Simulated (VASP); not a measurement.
# MnB: magnetic orders

Wanted: the lowest of several collinear orders of MnB. The start is a cell from a database of measured crystal structures.

Method: SCAN, DFT+U (Mn d 3 eV), spin-polarised, from parallel moments; plane waves and PAW (Mn, B), in the first sound run; inputs show where later runs differ, in VASP 6.6.1.

Most raw output is cut from this account.

### 1. The starting structure

Symmetry: Pnma, No. 62, orthorhombic system. Conventional cell: a = 5.563 Å, b = 2.977 Å, c = 4.147 Å, α = 90.00°, β = 90.00°, γ = 90.00°. Nearest to Mn lie 7 B at 2.19 to 2.25 Å. B has 2 B at 1.80 Å and 7 Mn at 2.19 to 2.25 Å nearest. Farther neighbours are not listed.

### 2. Magnetic order, start order fm, signs ++++

Each run starts from other signs of the moments at the same geometry and cutoff; gentle mixing helps it keep them. Any wave vector in a name is a fraction of the reciprocal vectors of the first cell as typed.

File INCAR:

```
SYSTEM = MnB
PREC = Normal
ENCUT = 390
EDIFF = 1E-06
NELM = 150
ISMEAR = 0
SIGMA = 0.05
LREAL = .FALSE.
ALGO = Normal
METAGGA = SCAN
LASPH = .TRUE.
NBANDS = 32
ISPIN = 2
MAGMOM = 4 4 4 4 0 0 0 0
LDAU = .TRUE.
LDAUTYPE = 2
LDAUL = 2 -1
LDAUU = 3 0
LDAUJ = 0 0
LDAUPRINT = 1
LMAXMIX = 4
LORBIT = 11
LWAVE = .FALSE.
LCHARG = .TRUE.
KPAR = 2
AMIX = 0.2
BMIX = 1E-04
AMIX_MAG = 0.8
BMIX_MAG = 1E-04
```

File POSCAR:

```
MnB
1.0
    5.5631820000      0.0000000000      0.0000000000
    0.0000000000      2.9768500000      0.0000000000
    0.0000000000      0.0000000000      4.1472430000
Mn B
4 4
Direct
    0.8241200000      0.7500000000      0.8791700000
    0.6758800000      0.2500000000      0.3791700000
    0.3241200000      0.7500000000      0.6208300000
    0.1758800000      0.2500000000      0.1208300000
    0.9659000000      0.7500000000      0.3872000000
    0.5341000000      0.2500000000      0.8872000000
    0.4659000000      0.7500000000      0.1128000000
    0.0341000000      0.2500000000      0.6128000000
```

File KPOINTS:

```
Automatic mesh
0
Gamma
3 6 4
0 0 0
```

PAW data sets: Mn and B (PBE family, release 64).

Command:

```console
> mpirun -np 2 vasp_std
```

It took 43 s on 2 MPI ranks of Intel Xeon 6975P-C (Granite Rapids), shared host; peak memory 0.31 GiB.

The magnetic state follows from one typed start and may not be the lowest. The k-mesh is coarse for a metal. A U on the itinerant d states of such a compound is hard to justify; it moves the bands at the Fermi level and favours large moments. The PAW data sets were made with PBE, which is usual practice but a small mismatch for other functionals. The data set Mn keeps the semicore shell frozen, which is cheaper and a little less accurate.

Numbers from this step:

- electronic cycles: 20
- electrons: 40
- free energy (TOTEN): -97.2465 eV
- energy at zero smearing: -97.2448 eV
- Fermi energy: 7.858 eV
- moment of the cell, from the last line of the log: 12.04 μB
- labelled metallic, from the levels on this mesh: yes

Spin moment in the PAW sphere by atom:

```
atom  spin moment in the PAW sphere (μB)
 Mn1                                3.37
 Mn2                                3.37
 Mn3                                3.37
 Mn4                                3.37
  B5                               -0.28
  B6                               -0.28
  B7                               -0.28
  B8                               -0.28
```

Force by atom:

```
atom  x (eV/Å)  y (eV/Å)  z (eV/Å)   size
 Mn1    -0.368     0.000     0.116  0.386
 Mn2     0.368     0.000     0.116  0.386
 Mn3    -0.368     0.000    -0.116  0.386
 Mn4     0.368     0.000    -0.116  0.386
  B5     0.039     0.000     0.296  0.299
  B6    -0.039     0.000     0.296  0.299
  B7     0.039     0.000    -0.296  0.299
  B8    -0.039     0.000    -0.296  0.299
```

Spin density in the ac plane at fractional y = 0.250, with atoms of Mn and B within 0.2 Å of it.

Ten even steps from '0' (-0.2 e/Å³) to '9' (3.9 e/Å³), each cell a mean:
```
001100000000000
000000000000000
000000000000000
000000000000000
000000000111000
000000001453100
000000002795100
011100001464100
026520000111000
149830000000000
025420000000000
```
Columns run along a (5.6 Å), rows up along c (4.1 Å). Atoms in or near the plane, at fractional coordinates: Mn at (0.68, 0.38), Mn at (0.18, 0.12), B at (0.53, 0.89), B at (0.03, 0.61).

Valence density in the ac plane at fractional y = 0.250, with atoms of Mn and B within 0.2 Å of it. It is the smooth field of the valence electrons, not physical close to the nuclei.

Values in e/Å³, 11 rows by 15 columns, each cell a mean:
```
0.3 0.5 0.7 0.6 0.4 0.4 0.6 0.6 0.5 0.7 0.5 0.3 0.2 0.2 0.3
0.4 0.5 0.4 0.3 0.3 0.4 0.6 0.6 0.5 0.6 0.5 0.3 0.2 0.3 0.4
0.6 0.6 0.5 0.3 0.3 0.3 0.4 0.6 0.6 0.6 0.4 0.3 0.3 0.4 0.5
0.5 0.6 0.6 0.4 0.3 0.3 0.3 0.4 0.5 0.4 0.4 0.3 0.3 0.5 0.7
0.5 0.6 0.6 0.4 0.2 0.2 0.2 0.3 0.4 0.7 0.8 0.5 0.4 0.5 0.7
0.6 0.6 0.5 0.3 0.2 0.2 0.2 0.3 0.7 2.2 3.1 1.8 0.6 0.4 0.6
0.4 0.5 0.4 0.3 0.2 0.2 0.2 0.3 1.0 3.8 5.4 3.2 0.8 0.3 0.4
0.3 0.6 1.0 0.9 0.4 0.2 0.2 0.3 0.7 2.5 3.6 2.1 0.6 0.3 0.3
0.4 1.5 3.4 3.1 1.2 0.3 0.3 0.3 0.4 0.8 1.0 0.6 0.3 0.2 0.2
0.5 2.3 5.2 4.7 1.8 0.4 0.4 0.4 0.5 0.4 0.4 0.3 0.2 0.2 0.2
0.4 1.3 2.9 2.6 1.0 0.4 0.5 0.6 0.7 0.6 0.4 0.3 0.2 0.2 0.2
```
Columns run along a (5.6 Å), rows up along c (4.1 Å). Atoms in or near the plane, at fractional coordinates: Mn at (0.68, 0.38), Mn at (0.18, 0.12), B at (0.53, 0.89), B at (0.03, 0.61).

The largest moment at the end is 3.37 μB, and the moments of the cell sum to 12.04 μB.

### 3. Magnetic order, start order AFM 1, signs +-+-

This step: SCAN, DFT+U (Mn d 3 eV), spin-polarised, from moments of both signs; plane waves and PAW (Mn, B) (VASP 6.6.1).

Changes to INCAR since step 2:

```diff
@@ -13,3 +13,3 @@
 ISPIN = 2
-MAGMOM = 4 4 4 4 0 0 0 0
+MAGMOM = 4 -4 4 -4 0 0 0 0
 LDAU = .TRUE.
```

POSCAR is that of step 2.

KPOINTS is that of step 2.

Command:

```console
> mpirun -np 2 vasp_std
```

Elapsed: 47 s, on 2 MPI ranks; peak memory 0.31 GiB.

Numbers from this step:

| Quantity | Value |
| --- | --- |
| electronic cycles | 22 |
| free energy (TOTEN) | -97.2494 eV |
| energy at zero smearing | -97.2476 eV |
| Fermi energy | 8.153 eV |

Spin moment in the PAW sphere by atom:

```
atom  spin moment in the PAW sphere (μB)
 Mn1                                3.58
 Mn2                               -3.58
 Mn3                                3.58
 Mn4                               -3.58
  B5                                0.13
  B6                               -0.13
  B7                                0.13
  B8                               -0.13
```

Force by atom:

```
atom  x (eV/Å)  y (eV/Å)  z (eV/Å)   size
 Mn1    -0.094     0.000    -0.092  0.132
 Mn2     0.094     0.000    -0.092  0.132
 Mn3    -0.094     0.000     0.092  0.132
 Mn4     0.094     0.000     0.092  0.132
  B5     0.261     0.000     0.663  0.712
  B6    -0.261     0.000     0.663  0.712
  B7     0.261     0.000    -0.663  0.712
  B8    -0.261     0.000    -0.663  0.712
```

Spin density in the ac plane at fractional y = 0.250, with atoms of Mn and B within 0.2 Å of it.

Values in e/Å³, 11 rows by 15 columns, each cell a mean:
```
-0.1 -0.2 -0.4 -0.4 -0.2 -0.1  0.0  0.0  0.0 -0.1 -0.1  0.0  0.0  0.0  0.0
 0.0  0.0 -0.1 -0.1  0.0  0.0 -0.1 -0.1  0.0  0.0  0.0  0.0  0.0  0.0  0.0
 0.0  0.0  0.0  0.0  0.0  0.0  0.0 -0.1  0.0  0.0  0.0  0.0  0.0  0.0 -0.1
-0.1  0.0 -0.1  0.0  0.0  0.0  0.0  0.0  0.0 -0.1 -0.1 -0.1  0.0 -0.1 -0.1
 0.0 -0.1 -0.1  0.0  0.0  0.0  0.0  0.0 -0.1 -0.4 -0.5 -0.3 -0.1 -0.1  0.0
 0.1  0.0 -0.1  0.0  0.0  0.0  0.0 -0.1 -0.5 -1.7 -2.4 -1.4 -0.3  0.0  0.0
 0.0  0.0 -0.1 -0.1 -0.1  0.0  0.0 -0.1 -0.8 -2.8 -4.1 -2.4 -0.6 -0.1  0.0
-0.1 -0.3 -0.6 -0.6 -0.3 -0.1  0.0 -0.1 -0.5 -1.9 -2.7 -1.6 -0.4 -0.1  0.0
-0.2 -1.1 -2.5 -2.3 -0.9 -0.2  0.0  0.0 -0.1 -0.4 -0.6 -0.4 -0.1  0.0  0.0
-0.3 -1.7 -3.9 -3.5 -1.3 -0.2  0.0  0.0  0.0 -0.1 -0.1 -0.1  0.0  0.0 -0.1
-0.2 -1.0 -2.2 -2.0 -0.7 -0.1  0.0  0.1  0.0 -0.1 -0.1  0.0  0.0  0.0  0.0
```
Columns run along a (5.6 Å), rows up along c (4.1 Å). Atoms in or near the plane, at fractional coordinates: Mn at (0.68, 0.38), Mn at (0.18, 0.12), B at (0.53, 0.89), B at (0.03, 0.61).

Valence density in the ac plane at fractional y = 0.250, with atoms of Mn and B within 0.2 Å of it. It is the smooth field of the valence electrons, not physical close to the nuclei.

Ten steps, logarithmic in the rise over the least value, from '_' (0.2 e/Å³) to '@' (5.4 e/Å³), each cell a mean:
```
::==++==----======++==::....::
------::::--======++==::..::--
++====::::::--==++==--::::--==
======--::..::--==----::::--==
======--......::--++++==--====
======::..____..++##%%##==--==
====--::..____::**@@@@%%++----
--==**++--..__::++%%@@##==::::
--##%%%%**::..::--++**==::__..
--##@@@@##------==----::______
--**%%%%**--====++==--::____..
```
Columns run along a (5.6 Å), rows up along c (4.1 Å). Atoms in or near the plane, at fractional coordinates: Mn at (0.68, 0.38), Mn at (0.18, 0.12), B at (0.53, 0.89), B at (0.03, 0.61).

The largest moment at the end is 3.58 μB, and the moments of the cell sum to 0.00 μB.

### 4. Magnetic order, start order AFM 2, signs +--+

Changes to INCAR since step 3:

```diff
@@ -13,3 +13,3 @@
 ISPIN = 2
-MAGMOM = 4 -4 4 -4 0 0 0 0
+MAGMOM = 4 -4 -4 4 0 0 0 0
 LDAU = .TRUE.
@@ -23,3 +23,3 @@
 LWAVE = .FALSE.
-LCHARG = .TRUE.
+LCHARG = .FALSE.
 KPAR = 2
```

POSCAR is that of step 3.

KPOINTS is that of step 3.

Command:

```console
> mpirun -np 2 vasp_std
```

Run time: 45 s. Hardware: 2 MPI ranks; peak memory 0.31 GiB.

Spin moment in the PAW sphere by atom:

```
atom  spin moment in the PAW sphere (μB)
 Mn1                                3.59
 Mn2                               -3.59
 Mn3                               -3.59
 Mn4                                3.59
  B5                               -0.01
  B6                                0.01
  B7                                0.01
  B8                               -0.01
```

The largest moment at the end is 3.59 μB, and the moments of the cell sum to 0.00 μB.

### 5. Magnetic order, start order AFM 3, signs ++--

Changes to INCAR since step 4:

```diff
@@ -13,3 +13,3 @@
 ISPIN = 2
-MAGMOM = 4 -4 -4 4 0 0 0 0
+MAGMOM = 4 4 -4 -4 0 0 0 0
 LDAU = .TRUE.
```

POSCAR is that of step 4.

KPOINTS is that of step 4.

Command:

```console
> mpirun -np 2 vasp_std
```

Wall time 48 s (2 MPI ranks); peak memory 0.32 GiB; 91 s of CPU time.

Spin moment in the PAW sphere by atom:

```
atom  spin moment in the PAW sphere (μB)
 Mn1                                3.60
 Mn2                                3.60
 Mn3                               -3.60
 Mn4                               -3.60
  B5                               -0.07
  B6                               -0.07
  B7                                0.07
  B8                                0.07
```

The largest moment at the end is 3.60 μB, and the moments of the cell sum to 0.00 μB.

### 6. The series together

Times are for 2 MPI ranks of Intel Xeon 6975P-C (Granite Rapids), shared host. The series side by side:

```
no.  start order  energy at zero smearing less the lowest (eV)  moment of the cell, from the last line of the log (μB)  time  memory (GiB)
  1           fm                                        0.3018                                                   12.04  43 s          0.31
  2        afm 1                                        0.2989                                                       0  47 s          0.31
  3        afm 2                                        0.4499                                                       0  45 s          0.31
  4        afm 3                                             0                                                       0  48 s          0.32
```

### 7. No spin polarisation

This step: SCAN, DFT+U (Mn d 3 eV), no spin polarisation; plane waves and PAW (Mn, B) (VASP 6.6.1).

A run without spin shows what magnetism as such gains.

Changes to INCAR since step 5:

```diff
@@ -11,5 +11,3 @@
 LASPH = .TRUE.
-NBANDS = 32
-ISPIN = 2
-MAGMOM = 4 4 -4 -4 0 0 0 0
+NBANDS = 28
 LDAU = .TRUE.
```

POSCAR is that of step 5.

KPOINTS is that of step 5.

Command:

```console
> mpirun -np 2 vasp_std
```

Run time: 3.2 min. Hardware: 2 MPI ranks; peak memory 0.29 GiB.

The electronic loop did not meet EDIFF within NELM cycles, so this run is left out of the comparison.

### 8. Summary

This step: collinear magnetic orders, SCAN, DFT+U (Mn d 3 eV); plane waves and PAW (VASP 6.6.1).

This step runs nothing: it gathers the runs above.

This step gave:

```
mean moment in the lowest run         : 3.603 μB
constant fitted for the nearest pairs : 13.97 meV
```

Orders, by row:

```
order  signs  energy above the lowest (meV/magnetic atom)  total moment (μB)  mean moment on carriers (μB)  gap on the mesh (eV)  signs at the end, of the atoms given a moment
   fm   ++++                                        75.44              12.04                         3.372                     0                                           ++++
afm 1   +-+-                                        74.73                  0                         3.579                     0                                           +-+-
afm 2   +--+                                        112.5                  0                          3.59                     0                                           +--+
afm 3   ++--                                            0                  0                         3.603                     0                                           ++--
```

E = E0 - sum over pairs, each once, of J e_i.e_j with unit vectors; J > 0 favours parallel moments; fitted to the orders that kept their signs. Exchange, by row:

```
 pair  distance, in the start or the relaxed cell (Å)  J (meV)
Mn-Mn                                            2.66    13.97
Mn-Mn                                            2.98   -9.425
Mn-Mn                                            3.99   -21.13
```

### 9. Magnetic order, bad settings

This step: SCAN, DFT+U (Mn d 3 eV), spin-polarised, from parallel moments; plane waves and PAW (Mn, B) (VASP 6.6.1).

As a lesson, the run is repeated with a fault in its input.

File INCAR:

```
SYSTEM = MnB
PREC = Normal
ENCUT = 390
EDIFF = 1E-14
NELM = 95
ISMEAR = 0
SIGMA = 0.05
LREAL = .FALSE.
ALGO = Normal
METAGGA = SCAN
LASPH = .TRUE.
NBANDS = 32
ISPIN = 2
MAGMOM = 4 4 4 4 0 0 0 0
LDAU = .TRUE.
LDAUTYPE = 2
LDAUL = 2 -1
LDAUU = 3 0
LDAUJ = 0 0
LDAUPRINT = 1
LMAXMIX = 4
LORBIT = 11
LWAVE = .FALSE.
LCHARG = .FALSE.
KPAR = 2
```

POSCAR is that of step 7.

KPOINTS is that of step 7.

Command:

```console
> mpirun -np 2 vasp_std
```

Wall time 79 s (2 MPI ranks); peak memory 0.33 GiB; 2.6 min of CPU time.

The fault in the input: threshold below the noise. The run ended without an error; the comparison shows what it cost.

Against the run that it repeats, AMIX also differs.

Side by side:

```
                    quantity  this run  the run it repeats  difference
energy at zero smearing (eV)   -97.245             -97.245     -1.6e-6
    free energy (TOTEN) (eV)   -97.247             -97.247     -1.6e-6
           electronic cycles        39                  20          19
```

The energy stays within 0.1 meV an atom.

### 10. Results

| Property | Result |
| --- | --- |
| mean moment in the lowest run | 3.60 μB |
| constant fitted for the nearest pairs | 14.0 meV |

The lowest run started as afm 3 and holds 3.60 μB on average over the atoms that were given a moment; the next state, from afm 1, lies 74.7 meV a magnetic atom higher. It ends with the signs ++-- and a net moment of 0.00 μB a cell: opposed moments that cancel. The cell was not relaxed for each state; the pressures of the magnetic ones run from 19.5 to 30.1 GPa, which can move the order. The fit has as many unknowns as energies, so it is exact by construction; shells that turn over together are lumped into one constant, and others are left out. On this k mesh the moments and energy differences of a metal are not converged, and no denser mesh was tried, so the order found is tentative. No other collinear orders were tried, and their comparison leaves spin-orbit coupling out.

[Lines on the potential files, build, host, timing and source positions are cut from VASP's logs without a mark.]

[Logs are printed without paths, hosts, clocks, repeated set-up lines and the standing remarks that a program may print on its own settings, such as how far it seeks lower states.]

[Hosts, paths, dates, database ids (printed as entryN), source tags and the programs' standing remarks are cut or masked in the printed files.]

[In band tables of VASP the shares of atoms and orbitals are scaled to a sum of 1 inside the atoms' spheres.]

[Runs that stopped without an error message from VASP are left out.]
